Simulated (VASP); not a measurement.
# Ti3As: single point with r2SCAN

Ti3As:

```xyz
8
Lattice="5.0040 0.0000 0.0000 0.0000 5.0040 0.0000 0.0000 0.0000 5.0040" Properties=species:S:1:pos:R:3 pbc="T T T"
Ti    2.5020    1.2510    0.0000
Ti    2.5020    3.7530    0.0000
Ti    1.2510    0.0000    2.5020
Ti    3.7530    0.0000    2.5020
Ti    0.0000    2.5020    1.2510
Ti    0.0000    2.5020    3.7530
As    2.5020    2.5020    2.5020
As    0.0000    0.0000    0.0000
```

```json
{
  "Program": "VASP 6.6.1",
  "Task": "single point",
  "Functional": "r2SCAN",
  "Potentials or basis": "VASP PAW PBE potentials, release 64 (Ti_sv, As)",
  "Cutoff": "550 eV",
  "k mesh": "8 × 8 × 8",
  "Occupations": "gaussian, width 0.1 eV",
  "Spin": "no spin polarisation",
  "Dipole correction": "no",
  "Further INCAR settings": "ALGO = Normal; EDIFF = 1e-06; NBANDS = 51"
}
```

```yaml
Pressure: 0.6 GPa
Band_gap_on_the_k_mesh: zero (bands 41 and 42 overlap by 0.78 eV)
```

Levels at points of the mesh, in eV from the Fermi level:
```tsv
k point	band 38	band 39	band 40	band 41	band 42	band 43	band 44	band 45
(0.00, 0.00, 0.00)	-1.74	-0.55	-0.31	-0.31	-0.31	0.39	0.39	0.61
(0.50, 0.00, 0.00)	-0.83	-0.45	-0.45	-0.35	-0.35	-0.25	-0.25	1.78
(0.50, 0.50, 0.00)	-0.42	-0.38	0.38	0.38	0.89	0.89	0.91	0.91
(0.50, 0.50, 0.50)	-0.99	0.40	0.40	0.40	0.40	0.40	0.40	0.55
```

It took 31 min on 1 thread of Oxide Virtual Turin-like Processor, with other jobs on the host, peak memory 0.34 GiB.

Caveat: the PAW data sets were made with another functional, which shifts forces and pressure a little.
